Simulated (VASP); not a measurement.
# PIr2 (Fm-3m) in VASP: further runs

The runs below take PIr2 through relaxation of cell and atoms, with PBEsol.

Everything below comes from runs of VASP 6.6.1. Logs are shortened: lines on timing, memory, paths and dates and some standing lists are left out, and cuts for length are marked.

### Step 1. The cell of the first run

The structure is cubic, space group Fm-3m (No. 225). The conventional cell has a = 5.535 Å, b = 5.535 Å, c = 5.535 Å, α = 90.00°, β = 90.00°, γ = 90.00°. P (site symmetry m-3m) has 8 Ir at 2.40 Å within 3.2 Å. Within 3.2 Å of Ir (site symmetry -43m) lie 4 P at 2.40 Å and 6 Ir at 2.77 Å.

### Step 2. Relaxation of cell and atoms, PBEsol

File INCAR:

```
PREC = Accurate
ENCUT = 500
EDIFF = 1E-7
ISMEAR = 1
SIGMA = 0.3
LREAL = F
LASPH = T
NELM = 120
ALGO = Normal
ISIF = 3
LWAVE = F
LCHARG = F
GGA = PS
IBRION = 2
NSW = 80
EDIFFG = -0.01
GGA_COMPAT = F
NELMIN = 4
```

File KPOINTS:

```
regular mesh
0
Gamma
  7 7 7
```

File POSCAR:

```
PIr2
1.0
    0.0000000000      2.7675000000      2.7675000000
    2.7675000000      0.0000000000      2.7675000000
    2.7675000000      2.7675000000      0.0000000000
P Ir
1 2
Direct
    0.0000000000      0.0000000000      0.0000000000
    0.2500000000      0.2500000000      0.2500000000
    0.7500000000      0.7500000000      0.7500000000
```

Potentials or basis: VASP PAW PBE potentials, release 64 (P, Ir).

On the command line:

```sh
$ cat potpaw_PBE.64/P/POTCAR potpaw_PBE.64/Ir/POTCAR > POTCAR
$ mpirun -np 1 vasp_std > vasp.out
```

OUTCAR:

```text
PREC = Accurate
   ENCUT = 500
   EDIFF = 1E-7
   ISMEAR = 1
   LREAL = F
   LASPH = T
   NELM = 120
   ISIF = 3
   GGA = PS
   IBRION = 2
   NSW = 80
   EDIFFG = -0.01
   NELMIN = 4

 ion  position               nearest neighbor table
   1  0.000  0.000  0.000-   3 2.40   3 2.40   3 2.40   2 2.40   3 2.40   2 2.40   2 2.40   2 2.40

   2  0.250  0.250  0.250-   1 2.40   1 2.40   1 2.40   1 2.40   3 2.77   3 2.77   3 2.77   3 2.77
                             3 2.77   3 2.77
   3  0.750  0.750  0.750-   1 2.40   1 2.40   1 2.40   1 2.40   2 2.77   2 2.77   2 2.77   2 2.77
                             2 2.77   2 2.77

  LATTYP: Found a face centered cubic cell.
 ALAT       =     5.5350000000

  Lattice vectors:

 A1 = (   0.0000000000,   2.7675000000,   2.7675000000)
 A2 = (   2.7675000000,   0.0000000000,   2.7675000000)
 A3 = (   2.7675000000,   2.7675000000,   0.0000000000)

Analysis of symmetry for initial positions (statically):
=====================================================================
 Subroutine PRICEL returns:
 Original cell was already a primitive cell.

 Routine SETGRP: Setting up the symmetry group for a
 face centered cubic supercell.

 Subroutine GETGRP returns: Found 48 space group operations
 (whereof 48 operations were pure point group operations)
 out of a pool of 48 trial point group operations.

The static configuration has the point symmetry O_h .

Analysis of symmetry for dynamics (positions and initial velocities):
=====================================================================
 Subroutine PRICEL returns:
 Original cell was already a primitive cell.

 Routine SETGRP: Setting up the symmetry group for a
 face centered cubic supercell.

 Subroutine GETGRP returns: Found 48 space group operations
 (whereof 48 operations were pure point group operations)
 out of a pool of 48 trial point group operations.

The dynamic configuration has the point symmetry O_h .

 Subroutine INISYM returns: Found 48 space group operations
 (whereof 48 operations are pure point group operations),
 and found     1 'primitive' translations

----------------------------------------------------------------------------------------

                                     Primitive cell

  volume of cell :      42.3929

[... 77 lines left out ...]
   ISTART =      0    job   : 0-new  1-cont  2-samecut
   ICHARG =      2    charge: 1-file 2-atom 10-const
   ISPIN  =      1    spin polarized calculation?
   LNONCOLLINEAR =      F non collinear calculations
   LSORBIT =      F    spin-orbit coupling
   LASPH  =      T    aspherical Exc in radial PAW
   ENCUT  =  500.0 eV  36.75 Ry    6.06 a.u.   7.14  7.14  7.14*2*pi/ulx,y,z
   NELM   =    120;   NELMIN=  4; NELMDL= -5     # of ELM steps
   EDIFF  = 0.1E-06   stopping-criterion for ELM
   LREAL  =      F    real-space projection
   EDIFFG = -.1E-01   stopping-criterion for IOM
   NSW    =     80    number of steps for IOM
   IBRION =      2    ionic relax: 0-MD 1-quasi-New 2-CG
   NFREE  =      1    steps in history (QN), initial steepest desc. (CG)
   ISIF   =      3    stress and relaxation
   ISYM   =      2    0-nonsym 1-usesym 2-fastsym
   POTIM  = 0.5000    time-step for ionic-motion
   TEBEG  =    0.0;   TEEND  =   0.0 temperature during run
   PSTRESS=    0.0 pullay stress
   NELECT =      23.0000    total number of electrons
   NUPDOWN=      -1.0000    fix difference up-down
   EMIN   =  10.00;   EMAX   =-10.00  energy-range for DOS
   EFERMI =   0.00;   METHOD = LEGACY
   ISMEAR =     1;   SIGMA  =   0.30  broadening in eV -4-tet -1-fermi 0-gaus
   EFERMI_NEDOS =   21; number of points for ismear=-14 and -15
   IALGO  =     38    algorithm
   IMIX   =      4    mixing-type and parameters
     AMIX     =   0.40;   BMIX     =  1.00
     AMIX_MAG =   1.60;   BMIX_MAG =  1.00
  volume/ion in A,a.u.               =      14.13        95.36
  Fermi-wavevector in a.u.,A,eV,Ry     =   1.335221  2.523202 24.256672  1.782815
  Thomas-Fermi vector in A             =   2.463942
   LORBIT       =      0    0 simple, 1 ext, 2 COOP (PROOUT), +10 PAW based schemes
   GGA     = PS    functional components
   LHFCALC =     F    Hartree Fock is set to
   AEXX    =    0.0000 exact exchange contribution
   IVDW    =     0    specifies the selected vdW correction
   LEPSILON=     F    determine dielectric tensor
   LRPA    =     F    only Hartree local field effects (RPA)
 conjugate gradient relaxation of ions
 non-spin polarized calculation
 Methfessel and Paxton  Order N= 1 SIGMA  =   0.30
  energy-cutoff  :      500.00
  volume of cell :       42.39
 maximum number of plane-waves:      1087
 NGX is ok and might be reduce to    30
   NGX = 15   NGY = 15   NGZ = 15

--------------------------------------- Ionic step        1  -------------------------------------------

 number of electron      23.0000001 magnetization

 Free energy of the ion-electron system (eV)
  ---------------------------------------------------
  ext. energy  EPLUGINS =         0.00000000
  ---------------------------------------------------
  free energy    TOTEN  =       -26.71931263 eV

  energy without entropy =      -26.72571161  energy(sigma->0) =      -26.72144562

------------------------ aborting loop because EDIFF is reached ----------------------------------------

  FORCE on cell =-STRESS in cart. coord.  units (eV):
  Direction    XX          YY          ZZ          XY          YZ          ZX
  --------------------------------------------------------------------------------------
  -------------------------------------------------------------------------------------
  Total        0.1654261      0.1654261      0.1654261     -0.0000000     -0.0000000      0.0000000
  in kB        6.2520393      6.2520393      6.2520393     -0.0000000     -0.0000000      0.0000000
  external PRESSURE =       6.2520393 kB  Pullay stress =       0.0000000 kB
[... 61 lines left out ...]
--------------------------------------- Ionic step        3  -------------------------------------------

 number of electron      23.0000000 magnetization

 Free energy of the ion-electron system (eV)
  ---------------------------------------------------
  ext. energy  EPLUGINS =         0.00000000
  ---------------------------------------------------
  free energy    TOTEN  =       -26.71947412 eV

  energy without entropy =      -26.72589755  energy(sigma->0) =      -26.72161526

 E-fermi :   9.7021     XC(G=0): -13.0788

 val. band max:        9.6437322650   @ k =   0.1429   0.1429   0.0000
 cond. band min:       9.7061220937   @ k =   0.4286   0.4286   0.0000
 fundamental gap:      0.0623898286
 Fermi energy:         9.7020549626

 k-point     1 :       0.0000    0.0000    0.0000
  band No.  band energies     occupation
      1      -4.7034      2.00000
      2       2.1960      2.00000
      3       2.1960      2.00000
      4       2.1960      2.00000
      5       3.8338      2.00000
      6       3.8338      2.00000
      7       9.2479      2.05406
      8       9.2479      2.05406
      9       9.2479      2.05406
     10      10.2227     -0.03407
     11      11.4034     -0.00000
     12      11.4034     -0.00000
     13      14.2317     -0.00000
     14      14.2317     -0.00000
[... 371 lines left out ...]
  FREE ENERGIE OF THE ION-ELECTRON SYSTEM (eV)
  ---------------------------------------------------
  free  energy   TOTEN  =       -26.7194741175 eV

  energy  without entropy=      -26.7258975479  energy(sigma->0) =      -26.72161526

 reached required accuracy - stopping structural energy minimisation
```

CONTCAR:

```text
PIr2
   1.00000000000000
    -0.0000000000000000    2.7693394195861818    2.7693394195861818
     2.7693394195861818   -0.0000000000000000    2.7693394195861818
     2.7693394195861818    2.7693394195861818    0.0000000000000000
  P               Ir
     1     2
Direct
     0.0000000000000000    0.0000000000000000    0.0000000000000000
     0.2500000000000000    0.2500000000000000    0.2500000000000000
     0.7500000000000000    0.7500000000000000    0.7500000000000000

  0.00000000E+00  0.00000000E+00  0.00000000E+00
  0.00000000E+00  0.00000000E+00  0.00000000E+00
  0.00000000E+00  0.00000000E+00  0.00000000E+00
```

Run time: 44 s. Hardware: 1 thread of AMD EPYC 7R13 (Zen 3), shared host; peak memory 0.15 GiB.

Results:

```yaml
Free_energy: -26.7195 eV
Relaxed_volume: 14.16 Å³/atom
Relaxed_cell: a = 3.916 Å, b = 3.916 Å, c = 3.916 Å, α = 60.00°, β = 60.00°, γ = 60.00°
Space_group_after_relaxing_to_0.1_Å: Fm-3m (No. 225)
Energy_gained_by_relaxing: 0.1 meV/atom
Ionic_steps: 3
Pressure_after_relaxing: 0.0 GPa
Band_gap_on_the_k_mesh: zero (an odd number of electrons rules out a gap without spin polarisation)
```

The path:
```tsv
step	energy change (eV)	largest force (eV/Å)	pressure (GPa)	volume (Å³)
1	0.0000	0.0000	0.63	42.39
2	0.0013	0.0000	-1.81	42.73
3	-0.0002	0.0000	0.01	42.48
```

Final structure:
```xyz
3
Lattice="0.0000 2.7693 2.7693 2.7693 0.0000 2.7693 2.7693 2.7693 0.0000" Properties=species:S:1:pos:R:3 pbc="T T T"
P     0.0000    0.0000    0.0000
Ir    1.3847    1.3847    1.3847
Ir    4.1540    4.1540    4.1540
```

Levels at points of the mesh, in eV from the Fermi level:
```
           k point  band 8  band 9  band 10  band 11  band 12  band 13  band 14  band 15
(0.00, 0.00, 0.00)   -0.45   -0.45     0.52     1.70     1.70     4.53     4.53     4.53
```

Caveat: the PAW data sets were made with another functional, which shifts forces and pressure a little; spin-orbit coupling is left out, which moves the levels of the heavy elements.

### Step 3. Relaxation of cell and atoms, PBEsol, target pressure 5 GPa, at which the enthalpy is minimised

File INCAR:

```
PREC     = Accurate       # precision mode
ENCUT    = 500            # plane-wave cutoff, eV
EDIFF    = 1E-7           # SCF threshold, eV
ISMEAR   = 1              # smearing method
SIGMA    = 0.3            # smearing width, eV
LREAL    = F              # projectors in reciprocal space
LASPH    = T              # aspherical terms in the spheres
NELM     = 120            # most SCF steps
ALGO     = Normal         # electronic algorithm
ISIF     = 3              # what is computed and relaxed
LWAVE    = F              # write WAVECAR
LCHARG   = F              # write CHGCAR
GGA      = PS             # functional
IBRION   = 2              # ionic algorithm
NSW      = 80             # ionic steps
EDIFFG   = -0.01          # ionic threshold
PSTRESS  = 50.0         
GGA_COMPAT= F            
NELMIN   = 4
```

File KPOINTS:

```
Automatic mesh
0
Gamma
  7 7 7
```

POSCAR is that of step 2.

Potentials or basis: VASP PAW PBE potentials, release 64 (P, Ir).

On the command line:

```sh
$ cat potpaw_PBE.64/P/POTCAR potpaw_PBE.64/Ir/POTCAR > POTCAR
$ mpirun -np 1 vasp_std > vasp.out
```

Wall time 54 s (1 thread of AMD EPYC 7R13 (Zen 3), shared host); peak memory 0.15 GiB.

The run converged. Its results:

| Quantity | Value |
| --- | --- |
| Free energy | -26.7097 eV |
| Relaxed volume | 13.94 Å³/atom |
| Relaxed cell | a = 3.896 Å, b = 3.896 Å, c = 3.896 Å, α = 60.00°, β = 60.00°, γ = 60.00° |
| Space group after relaxing (to 0.1 Å) | Fm-3m (No. 225) |
| Energy change on relaxing (the run minimises the enthalpy) | +3.2 meV/atom |
| Ionic steps | 3 |
| Pressure after relaxing | 4.9 GPa |
| Band gap on the k mesh | zero (an odd number of electrons rules out a gap without spin polarisation) |

The path:
```tsv
step	energy change (eV)	largest force (eV/Å)	pressure (GPa)	volume (Å³)
1	0.0000	0.0000	0.63	42.39
2	0.1468	0.0000	20.73	40.07
3	0.0097	0.0000	4.92	41.83
```

Final structure:
```cif
data_structure
_symmetry_space_group_name_H-M 'P 1'
_symmetry_Int_Tables_number 1
_cell_length_a 3.8964
_cell_length_b 3.8964
_cell_length_c 3.8964
_cell_angle_alpha 60.000
_cell_angle_beta 60.000
_cell_angle_gamma 60.000
_cell_volume 41.83
loop_
_atom_site_label
_atom_site_type_symbol
_atom_site_fract_x
_atom_site_fract_y
_atom_site_fract_z
_atom_site_occupancy
P1 P 0.00000 0.00000 0.00000 1
Ir1 Ir 0.25000 0.25000 0.25000 1
Ir2 Ir 0.75000 0.75000 0.75000 1
```

Levels at points of the mesh, in eV from the Fermi level:
```tsv
k point	band 9	band 10	band 11	band 12	band 13	band 14	band 15
(0.00, 0.00, 0.00)	-0.46	0.56	1.76	1.76	4.61	4.61	4.61
```

Caveat: the cell is relaxed towards a set pressure, so the run minimises the enthalpy, not the energy; the PAW data sets were made with another functional, which shifts forces and pressure a little; spin-orbit coupling is left out, which moves the levels of the heavy elements.

### Step 4. Relaxation of cell and atoms, PBEsol, target pressure 10 GPa, at which the enthalpy is minimised

File INCAR:

```
  PREC = Accurate
  ENCUT = 500
  EDIFF = 1E-7
  ISMEAR = 1
  SIGMA = 0.3
  LREAL = False
  LASPH = True
  NELM = 120
  ALGO = Normal
  ISIF = 3
  LWAVE = False
  LCHARG = False
  GGA = PS
  IBRION = 2
  NSW = 80
  EDIFFG = -0.01
  PSTRESS = 100.0
  GGA_COMPAT = False
  NELMIN = 4
```

KPOINTS is that of step 3.

POSCAR is that of step 3.

On the command line:

```sh
$ cat potpaw_PBE.64/P/POTCAR potpaw_PBE.64/Ir/POTCAR > POTCAR
$ mpirun -np 1 vasp_std > vasp.out
```

It took 63 s on 1 thread of AMD EPYC 7R13 (Zen 3), shared host; peak memory 0.15 GiB.

Results (log left out):

| Property | Result |
| --- | --- |
| Free energy | -26.6816 eV |
| Relaxed volume | 13.74 Å³/atom |
| Relaxed cell | a = 3.877 Å, b = 3.877 Å, c = 3.877 Å, α = 60.00°, β = 60.00°, γ = 60.00° |
| Space group after relaxing (to 0.1 Å) | Fm-3m (No. 225) |
| Energy change on relaxing (the run minimises the enthalpy) | +12.6 meV/atom |
| Ionic steps | 4 |
| Pressure after relaxing | 9.9 GPa |
| Band gap on the k mesh | zero (an odd number of electrons rules out a gap without spin polarisation) |

Step by step:
```
step  energy change (eV)  largest force (eV/Å)  pressure (GPa)  volume (Å³)
   1              0.0000                0.0000            0.63        42.39
   2              0.7086                0.0000           51.74        37.52
   3              0.0352                0.0000            9.60        41.26
   4              0.0377                0.0000            9.95        41.22
```

Final structure:
```
P Ir
1.0
     0.00000    2.74175    2.74175
     2.74175    0.00000    2.74175
     2.74175    2.74175    0.00000
P Ir
1 2
Direct
  0.00000 0.00000 0.00000
  0.25000 0.25000 0.25000
  0.75000 0.75000 0.75000
```

Levels at points of the mesh, in eV from the Fermi level:
```tsv
k point	band 10	band 11	band 12	band 13	band 14	band 15
(0.00, 0.00, 0.00)	0.60	1.81	1.81	4.69	4.69	4.69
```

Caveat: the cell is relaxed towards a set pressure, so the run minimises the enthalpy, not the energy; the PAW data sets were made with another functional, which shifts forces and pressure a little; spin-orbit coupling is left out, which moves the levels of the heavy elements.

### Step 5. Relaxation of cell and atoms, PBEsol, target pressure 20 GPa, at which the enthalpy is minimised

File INCAR:

```
SYSTEM = PIr2
PREC = Accurate
ENCUT = 500
EDIFF = 1E-7
ISMEAR = 1
SIGMA = 0.3
LREAL = .FALSE.
LASPH = .TRUE.
NELM = 120
ALGO = Normal
ISIF = 3
LWAVE = .FALSE.
LCHARG = .FALSE.
GGA = PS
IBRION = 2
NSW = 80
EDIFFG = -0.01
PSTRESS = 200.0
GGA_COMPAT = .FALSE.
NELMIN = 4
```

File KPOINTS:

```
Automatic mesh
0
G
  7 7 7
  0 0 0
```

POSCAR is that of step 4.

On the command line:

```sh
$ cat potpaw_PBE.64/P/POTCAR potpaw_PBE.64/Ir/POTCAR > POTCAR
$ mpirun -np 1 vasp_std > vasp.out
```

Wall time 76 s (1 thread of AMD EPYC 7R13 (Zen 3), shared host); peak memory 0.15 GiB.

The run converged. Its results:

| Quantity | Value |
| --- | --- |
| Free energy | -26.5817 eV |
| Relaxed volume | 13.38 Å³/atom |
| Relaxed cell | a = 3.843 Å, b = 3.843 Å, c = 3.843 Å, α = 60.00°, β = 60.00°, γ = 60.00° |
| Space group after relaxing (to 0.1 Å) | Fm-3m (No. 225) |
| Energy change on relaxing (the run minimises the enthalpy) | +45.9 meV/atom |
| Ionic steps | 5 |
| Pressure after relaxing | 20.0 GPa |
| Band gap on the k mesh | zero (an odd number of electrons rules out a gap without spin polarisation) |

The path:
| step | energy change (eV) | largest force (eV/Å) | pressure (GPa) | volume (Å³) |
| --- | --- | --- | --- | --- |
| 1 | 0.0000 | 0.0000 | 0.63 | 42.39 |
| 2 | 3.5480 | 0.0000 | 150.02 | 32.75 |
| 3 | 0.1144 | 0.0000 | 18.06 | 40.34 |
| 4 | 0.1316 | 0.0000 | 19.51 | 40.19 |
| 5 | 0.1376 | 0.0000 | 20.00 | 40.14 |

Final structure:
```
CELL_PARAMETERS angstrom
0.00000 2.71761 2.71761
2.71761 0.00000 2.71761
2.71761 2.71761 0.00000
ATOMIC_POSITIONS crystal
P 0.00000 0.00000 0.00000
Ir 0.25000 0.25000 0.25000
Ir 0.75000 0.75000 0.75000
```

Levels at points of the mesh, in eV from the Fermi level:
| k point | band 10 | band 11 | band 12 | band 13 | band 14 | band 15 |
| --- | --- | --- | --- | --- | --- | --- |
| (0.00, 0.00, 0.00) | 0.66 | 1.90 | 1.90 | 4.83 | 4.83 | 4.83 |

Caveat: the cell is relaxed towards a set pressure, so the run minimises the enthalpy, not the energy; the PAW data sets were made with another functional, which shifts forces and pressure a little; spin-orbit coupling is left out, which moves the levels of the heavy elements.

### Step 6. The runs side by side

| cell | gap on the mesh (eV) | pressure (GPa) |
| --- | --- | --- |
| relaxed | none | 0.0 |
| relaxed to 5 GPa | none | 4.9 |
| relaxed to 10 GPa | none | 9.9 |
| relaxed to 20 GPa | none | 20.0 |

Alike in all rows: task relaxation of cell and atoms; level PBEsol; potentials or basis VASP PAW PBE potentials, release 64 (P, Ir); no spin polarisation; k mesh 7 × 7 × 7; cutoff (eV) 500; smearing methfessel-paxton 0.3 eV.

Caveats: the PAW data sets were made with another functional, which shifts forces and pressure a little; spin-orbit coupling is left out, which moves the levels of the heavy elements; the cell is relaxed towards a set pressure, so the run minimises the enthalpy, not the energy (at least some runs).

Total energies depend on the potentials used, so only differences within one code and one set of settings carry meaning.

The gap in the log of VASP goes by the Fermi energy; the results here count the filled bands.